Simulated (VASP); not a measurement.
# Zr3Tl (Pm-3m) in VASP: notebook

The runs below take Zr3Tl through single point, relaxation of cell and atoms, with PBEsol.

All numbers are computed with VASP 6.6.1; they aren't measurements. Logs are shortened: lines on timing, memory, paths and dates and some standing lists are left out, and cuts for length are marked.

## (1) The cell of the first run

The structure is cubic, space group Pm-3m (No. 221). Conventional cell: a = 4.474 Å, b = 4.474 Å, c = 4.474 Å, α = 90.00°, β = 90.00°, γ = 90.00°. Within 4.2 Å of Zr (site symmetry 4/mmm) lie 8 Zr at 3.16 Å and 4 Tl at 3.16 Å. Within 4.2 Å of Tl (site symmetry m-3m) lie 12 Zr at 3.16 Å.

## (2) Single point, PBEsol

File INCAR:

```
SYSTEM = Zr3Tl
PREC = Accurate
ENCUT = 520
EDIFF = 1E-6
ISMEAR = 0
SIGMA = 0.1
LREAL = .FALSE.
LASPH = .TRUE.
NELM = 60
ALGO = Normal
ISIF = 2
LWAVE = .FALSE.
LCHARG = .FALSE.
GGA = PS
NBANDS = 32
```

File KPOINTS:

```
Automatic mesh
0
G
  4 4 4
  0 0 0
```

File POSCAR:

```
Zr3Tl
1.0
    4.4738997300      0.0000000000      0.0000000000
    0.0000000000      4.4738997300      0.0000000000
    0.0000000000      0.0000000000      4.4738997300
Zr Tl
3 1
Direct
    0.0000000000      0.5000000000      0.5000000000
    0.5000000000      0.0000000000      0.5000000000
    0.5000000000      0.5000000000      0.0000000000
    0.0000000000      0.0000000000      0.0000000000
```

Potentials or basis: VASP PAW PBE potentials, release 64 (Zr_sv, Tl_d).

On the command line:

```console
$ cat potpaw_PBE.64/Zr_sv/POTCAR potpaw_PBE.64/Tl_d/POTCAR > POTCAR
$ mpirun -np 1 vasp_std > vasp.out
```

OUTCAR:

```text
SYSTEM = Zr3Tl
   PREC = Accurate
   ENCUT = 520
   EDIFF = 1E-6
   ISMEAR = 0
   LREAL = .FALSE.
   LASPH = .TRUE.
   NELM = 60
   ISIF = 2
   GGA = PS

 ion  position               nearest neighbor table
   1  0.000  0.500  0.500-   2 3.16   3 3.16   4 3.16   3 3.16   4 3.16   2 3.16   4 3.16   4 3.16
                             2 3.16   3 3.16   3 3.16   2 3.16
   2  0.500  0.000  0.500-   1 3.16   3 3.16   4 3.16   3 3.16   4 3.16   1 3.16   3 3.16   3 3.16
                             1 3.16   4 3.16   4 3.16   1 3.16
   3  0.500  0.500  0.000-   1 3.16   2 3.16   4 3.16   1 3.16   2 3.16   2 3.16   4 3.16   2 3.16
                             1 3.16   4 3.16   1 3.16   4 3.16
   4  0.000  0.000  0.000-   1 3.16   2 3.16   3 3.16   1 3.16   2 3.16   1 3.16   3 3.16   1 3.16
                             2 3.16   3 3.16   2 3.16   3 3.16

  LATTYP: Found a simple cubic cell.
 ALAT       =     4.4738997300

  Lattice vectors:

 A1 = (   4.4738997300,   0.0000000000,   0.0000000000)
 A2 = (   0.0000000000,   4.4738997300,   0.0000000000)
 A3 = (   0.0000000000,   0.0000000000,   4.4738997300)

Analysis of symmetry for initial positions (statically):
=====================================================================
 Subroutine PRICEL returns:
 Original cell was already a primitive cell.

 Routine SETGRP: Setting up the symmetry group for a
 simple cubic supercell.

 Subroutine GETGRP returns: Found 48 space group operations
 (whereof 48 operations were pure point group operations)
 out of a pool of 48 trial point group operations.

The static configuration has the point symmetry O_h .

Analysis of symmetry for dynamics (positions and initial velocities):
=====================================================================
 Subroutine PRICEL returns:
 Original cell was already a primitive cell.

 Routine SETGRP: Setting up the symmetry group for a
 simple cubic supercell.

 Subroutine GETGRP returns: Found 48 space group operations
 (whereof 48 operations were pure point group operations)
 out of a pool of 48 trial point group operations.

The dynamic configuration has the point symmetry O_h .

 Subroutine INISYM returns: Found 48 space group operations
 (whereof 48 operations are pure point group operations),
 and found     1 'primitive' translations

----------------------------------------------------------------------------------------

                                     Primitive cell

  volume of cell :      89.5486

  direct lattice vectors                    reciprocal lattice vectors
     4.473899730  0.000000000  0.000000000     0.223518644  0.000000000  0.000000000
     0.000000000  4.473899730  0.000000000     0.000000000  0.223518644  0.000000000
     0.000000000  0.000000000  4.473899730     0.000000000  0.000000000  0.223518644

  length of vectors
     4.473899730  4.473899730  4.473899730     0.223518644  0.223518644  0.223518644

  position of ions in fractional coordinates (direct lattice)
     0.000000000  0.500000000  0.500000000
     0.500000000  0.000000000  0.500000000
     0.500000000  0.500000000  0.000000000
     0.000000000  0.000000000  0.000000000

  ion indices of the primitive-cell ions
   primitive index   ion index
                 1           1
                 2           2
                 3           3
                 4           4

----------------------------------------------------------------------------------------

 KPOINTS: Automatic mesh

Automatic generation of k-mesh.
 Grid dimensions read from file:
 generate k-points for:    4    4    4

 Generating k-lattice:

  Cartesian coordinates                     Fractional coordinates (reciprocal lattice)
     0.055879661  0.000000000  0.000000000     0.250000000  0.000000000  0.000000000
     0.000000000  0.055879661  0.000000000     0.000000000  0.250000000  0.000000000
     0.000000000  0.000000000  0.055879661     0.000000000  0.000000000  0.250000000

  Length of vectors
     0.055879661  0.055879661  0.055879661

  Shift w.r.t. Gamma in fractional coordinates (k-lattice)
     0.000000000  0.000000000  0.000000000

 Subroutine IBZKPT returns following result:
 ===========================================

 Found     10 irreducible k-points:

 Following reciprocal coordinates:
            Coordinates               Weight
  0.000000  0.000000  0.000000      1.000000
  0.250000  0.000000  0.000000      6.000000
  0.500000  0.000000  0.000000      3.000000
  0.250000  0.250000  0.000000     12.000000
  0.500000  0.250000  0.000000     12.000000
  0.500000  0.500000  0.000000      3.000000
  0.250000  0.250000  0.250000      8.000000
  0.500000  0.250000  0.250000     12.000000
  0.500000  0.500000  0.250000      6.000000
  0.500000  0.500000  0.500000      1.000000
   k-points           NKPTS =     10   k-points in BZ     NKDIM =     10   number of bands    NBANDS=     32
   number of dos      NEDOS =    301   number of ions     NIONS =      4
   total plane-waves  NPLWV =  46656
   dimension x,y,z NGX =    36 NGY =   36 NGZ =   36
   dimension x,y,z NGXF=    72 NGYF=   72 NGZF=   72
   ions per type =               3   1
   NGX,Y,Z   is equivalent  to a cutoff of  13.38, 13.38, 13.38 a.u.
   NGXF,Y,Z  is equivalent  to a cutoff of  26.75, 26.75, 26.75 a.u.
 SYSTEM =  Zr3Tl
   PREC   = accura    normal or accurate (medium, high low for compatibility)
   ISTART =      0    job   : 0-new  1-cont  2-samecut
   ICHARG =      2    charge: 1-file 2-atom 10-const
   ISPIN  =      1    spin polarized calculation?
   LNONCOLLINEAR =      F non collinear calculations
   LSORBIT =      F    spin-orbit coupling
   LASPH  =      T    aspherical Exc in radial PAW
   ENCUT  =  520.0 eV  38.22 Ry    6.18 a.u.   8.32  8.32  8.32*2*pi/ulx,y,z
   NELM   =     60;   NELMIN=  2; NELMDL= -5     # of ELM steps
   EDIFF  = 0.1E-05   stopping-criterion for ELM
   LREAL  =      F    real-space projection
   EDIFFG = 0.1E-04   stopping-criterion for IOM
   NSW    =      0    number of steps for IOM
   IBRION =     -1    ionic relax: 0-MD 1-quasi-New 2-CG
   NFREE  =      0    steps in history (QN), initial steepest desc. (CG)
   ISIF   =      2    stress and relaxation
   ISYM   =      2    0-nonsym 1-usesym 2-fastsym
   POTIM  = 0.5000    time-step for ionic-motion
   TEBEG  =    0.0;   TEEND  =   0.0 temperature during run
   PSTRESS=    0.0 pullay stress
   NELECT =      49.0000    total number of electrons
   NUPDOWN=      -1.0000    fix difference up-down
   EMIN   =  10.00;   EMAX   =-10.00  energy-range for DOS
   EFERMI =   0.00;   METHOD = LEGACY
   ISMEAR =     0;   SIGMA  =   0.10  broadening in eV -4-tet -1-fermi 0-gaus
   EFERMI_NEDOS =   21; number of points for ismear=-14 and -15
   IALGO  =     38    algorithm
   IMIX   =      4    mixing-type and parameters
     AMIX     =   0.40;   BMIX     =  1.00
     AMIX_MAG =   1.60;   BMIX_MAG =  1.00
  volume/ion in A,a.u.               =      22.39       151.08
  Fermi-wavevector in a.u.,A,eV,Ry     =   1.339021  2.530382 24.394924  1.792976
  Thomas-Fermi vector in A             =   2.467445
   LORBIT       =      0    0 simple, 1 ext, 2 COOP (PROOUT), +10 PAW based schemes
   GGA     = PS    functional components
   LHFCALC =     F    Hartree Fock is set to
   AEXX    =    0.0000 exact exchange contribution
   IVDW    =     0    specifies the selected vdW correction
   LEPSILON=     F    determine dielectric tensor
   LRPA    =     F    only Hartree local field effects (RPA)
 non-spin polarized calculation
 Gauss-broadening in eV      SIGMA  =   0.10
  energy-cutoff  :      520.00
  volume of cell :       89.55
 maximum number of plane-waves:      2469
 NGX is ok and might be reduce to    36
   NGX = 17   NGY = 17   NGZ = 17

 number of electron      49.0000003 magnetization

 Free energy of the ion-electron system (eV)
  ---------------------------------------------------
  ext. energy  EPLUGINS =         0.00000000
  ---------------------------------------------------
  free energy    TOTEN  =       -30.56026047 eV

  energy without entropy =      -30.52669609  energy(sigma->0) =      -30.54347828

 E-fermi :   9.0429     XC(G=0): -11.4571

 val. band max:        9.0291286844   @ k =   0.5000   0.2500   0.0000
 cond. band min:       9.2056135149   @ k =   0.5000   0.0000   0.0000
 fundamental gap:      0.1764848305
 Fermi energy:         9.0428553144

 k-point     1 :       0.0000    0.0000    0.0000
  band No.  band energies     occupation
      1     -39.4642      2.00000
      2     -39.2997      2.00000
      3     -39.2997      2.00000
      4     -17.8220      2.00000
      5     -17.8220      2.00000
      6     -17.8220      2.00000
[... 24 lines left out ...]
     31      13.3817      0.00000
     32      13.4019      0.00000

 k-point     2 :       0.2500    0.0000    0.0000
  band No.  band energies     occupation
      1     -39.4433      2.00000
      2     -39.3207      2.00000
      3     -39.2994      2.00000
      4     -17.7654      2.00000
      5     -17.7654      2.00000
      6     -17.7396      2.00000
[... 24 lines left out ...]
     31      12.3690      0.00000
     32      13.0101      0.00000

 k-point     3 :       0.5000    0.0000    0.0000
  band No.  band energies     occupation
      1     -39.4093      2.00000
      2     -39.3547      2.00000
      3     -39.2992      2.00000
      4     -17.6843      2.00000
      5     -17.6843      2.00000
      6     -17.6002      2.00000
[... 24 lines left out ...]
     31      11.4614      0.00000
     32      11.5584      0.00000

 k-point     4 :       0.2500    0.2500    0.0000
  band No.  band energies     occupation
      1     -39.4247      2.00000
      2     -39.3269      2.00000
      3     -39.3114      2.00000
      4     -17.8030      2.00000
      5     -17.7068      2.00000
      6     -17.6257      2.00000
[... 164 lines left out ...]
     31      12.1680      0.00000
     32      12.1787      0.00000

 k-point     9 :       0.5000    0.5000    0.2500
  band No.  band energies     occupation
      1     -39.3538      2.00000
      2     -39.3537      2.00000
      3     -39.3537      2.00000
      4     -17.8423      2.00000
      5     -17.8398      2.00000
      6     -17.7438      2.00000
[... 24 lines left out ...]
     31      11.7525      0.00000
     32      12.2093      0.00000

 k-point    10 :       0.5000    0.5000    0.5000
  band No.  band energies     occupation
      1     -39.3534      2.00000
      2     -39.3534      2.00000
      3     -39.3534      2.00000
      4     -17.9553      2.00000
      5     -17.8376      2.00000
      6     -17.8376      2.00000
[... 24 lines left out ...]
     31      11.5407      0.00000
     32      12.3754      0.00000

------------------------ aborting loop because EDIFF is reached ----------------------------------------

  FORCE on cell =-STRESS in cart. coord.  units (eV):
  Direction    XX          YY          ZZ          XY          YZ          ZX
  --------------------------------------------------------------------------------------
  -------------------------------------------------------------------------------------
  Total       -1.9549131     -1.9549131     -1.9549131      0.0000000      0.0000000     -0.0000000
  in kB      -34.9767372    -34.9767372    -34.9767372      0.0000000      0.0000000     -0.0000000
  external PRESSURE =     -34.9767372 kB  Pullay stress =       0.0000000 kB

 VOLUME and BASIS-vectors are now :
 -----------------------------------------------------------------------------
  energy-cutoff  :      520.00
  volume of cell :       89.55
      direct lattice vectors                 reciprocal lattice vectors
     4.473899730  0.000000000  0.000000000     0.223518644  0.000000000  0.000000000
     0.000000000  4.473899730  0.000000000     0.000000000  0.223518644  0.000000000
     0.000000000  0.000000000  4.473899730     0.000000000  0.000000000  0.223518644

 POSITION                                       TOTAL-FORCE (eV/Angst)
 -----------------------------------------------------------------------------------
      0.00000      2.23695      2.23695         0.000000      0.000000      0.000000
      2.23695      0.00000      2.23695         0.000000      0.000000      0.000000
      2.23695      2.23695      0.00000         0.000000      0.000000      0.000000
      0.00000      0.00000      0.00000         0.000000      0.000000      0.000000
 -----------------------------------------------------------------------------------
    total drift:                                0.000000      0.000000      0.000000

  FREE ENERGIE OF THE ION-ELECTRON SYSTEM (eV)
  ---------------------------------------------------
  free  energy   TOTEN  =       -30.5602604685 eV

  energy  without entropy=      -30.5266960884  energy(sigma->0) =      -30.54347828
```

Wall time 16 s (1 thread of Intel Xeon 6975P-C (Granite Rapids), shared host); peak memory 0.21 GiB.

What came out:

| Property | Result |
| --- | --- |
| Free energy | -30.5603 eV |
| Pressure | -3.5 GPa |

Levels at points of the mesh, in eV from the Fermi level:
```csv
k point,band 22,band 23,band 24,band 25,band 26,band 27
"(0.00, 0.00, 0.00)",-1.14,-1.14,-1.14,1.03,1.03,1.03
"(0.50, 0.00, 0.00)",-1.42,-0.88,0.16,0.90,0.90,1.02
"(0.50, 0.50, 0.00)",-0.88,-0.35,-0.35,-0.28,1.07,1.07
"(0.50, 0.50, 0.50)",-0.83,-0.83,-0.83,0.80,0.80,0.80
```

Caveat: the PAW data sets were made with another functional, which shifts forces and pressure a little; spin-orbit coupling is left out, which moves the levels of the heavy elements.

## (3) Single point, PBEsol

This run uses another cell than the first one, of 21.57 Å³/atom, 0.964 times its volume.

File INCAR:

```
ALGO = Normal ; EDIFF = 1E-6
ENCUT = 520 ; GGA = PS
ISIF = 2 ; ISMEAR = 1
LASPH = T ; LCHARG = F
LREAL = F ; LWAVE = F
NBANDS = 32 ; NELM = 60
PREC = Accurate ; SIGMA = 0.15
```

File KPOINTS:

```
k-points
0
Gamma
  8 8 8
```

File POSCAR:

```
Zr3Tl
1.0
    4.4190804967      0.0000000000      0.0000000000
    0.0000000000      4.4190804967      0.0000000000
    0.0000000000      0.0000000000      4.4190804967
Zr Tl
3 1
Direct
    0.0000000000      0.5000000000      0.5000000000
    0.5000000000      0.0000000000      0.5000000000
    0.5000000000      0.5000000000      0.0000000000
    0.0000000000      0.0000000000      0.0000000000
```

Potentials or basis: VASP PAW PBE potentials, release 64 (Zr_sv, Tl_d).

On the command line:

```console
$ cat potpaw_PBE.64/Zr_sv/POTCAR potpaw_PBE.64/Tl_d/POTCAR > POTCAR
$ mpirun -np 1 vasp_std > vasp.out
```

It took 37 s on 1 thread of Intel Xeon 6975P-C (Granite Rapids), shared host; peak memory 0.24 GiB.

The run converged. Its results:

- Free energy: -30.6205 eV
- Pressure: 0.0 GPa

Levels at points of the mesh, in eV from the Fermi level:
```csv
k point,band 20,band 21,band 22,band 23,band 24,band 25,band 26,band 27,band 28,band 29
"(0.00, 0.00, 0.00)",-1.57,-1.57,-1.42,-1.42,-1.42,0.92,0.92,0.92,2.58,2.58
"(0.50, 0.00, 0.00)",-2.24,-1.67,-1.67,-1.17,0.00,0.73,0.73,0.85,1.68,1.84
"(0.50, 0.50, 0.00)",-3.23,-2.14,-1.05,-0.60,-0.60,-0.50,0.90,0.90,1.93,1.95
"(0.50, 0.50, 0.50)",-2.09,-2.09,-0.97,-0.97,-0.97,0.62,0.62,0.62,1.51,2.38
```

Caveat: the PAW data sets were made with another functional, which shifts forces and pressure a little; spin-orbit coupling is left out, which moves the levels of the heavy elements.

(Part 1 of 2 ends here.)
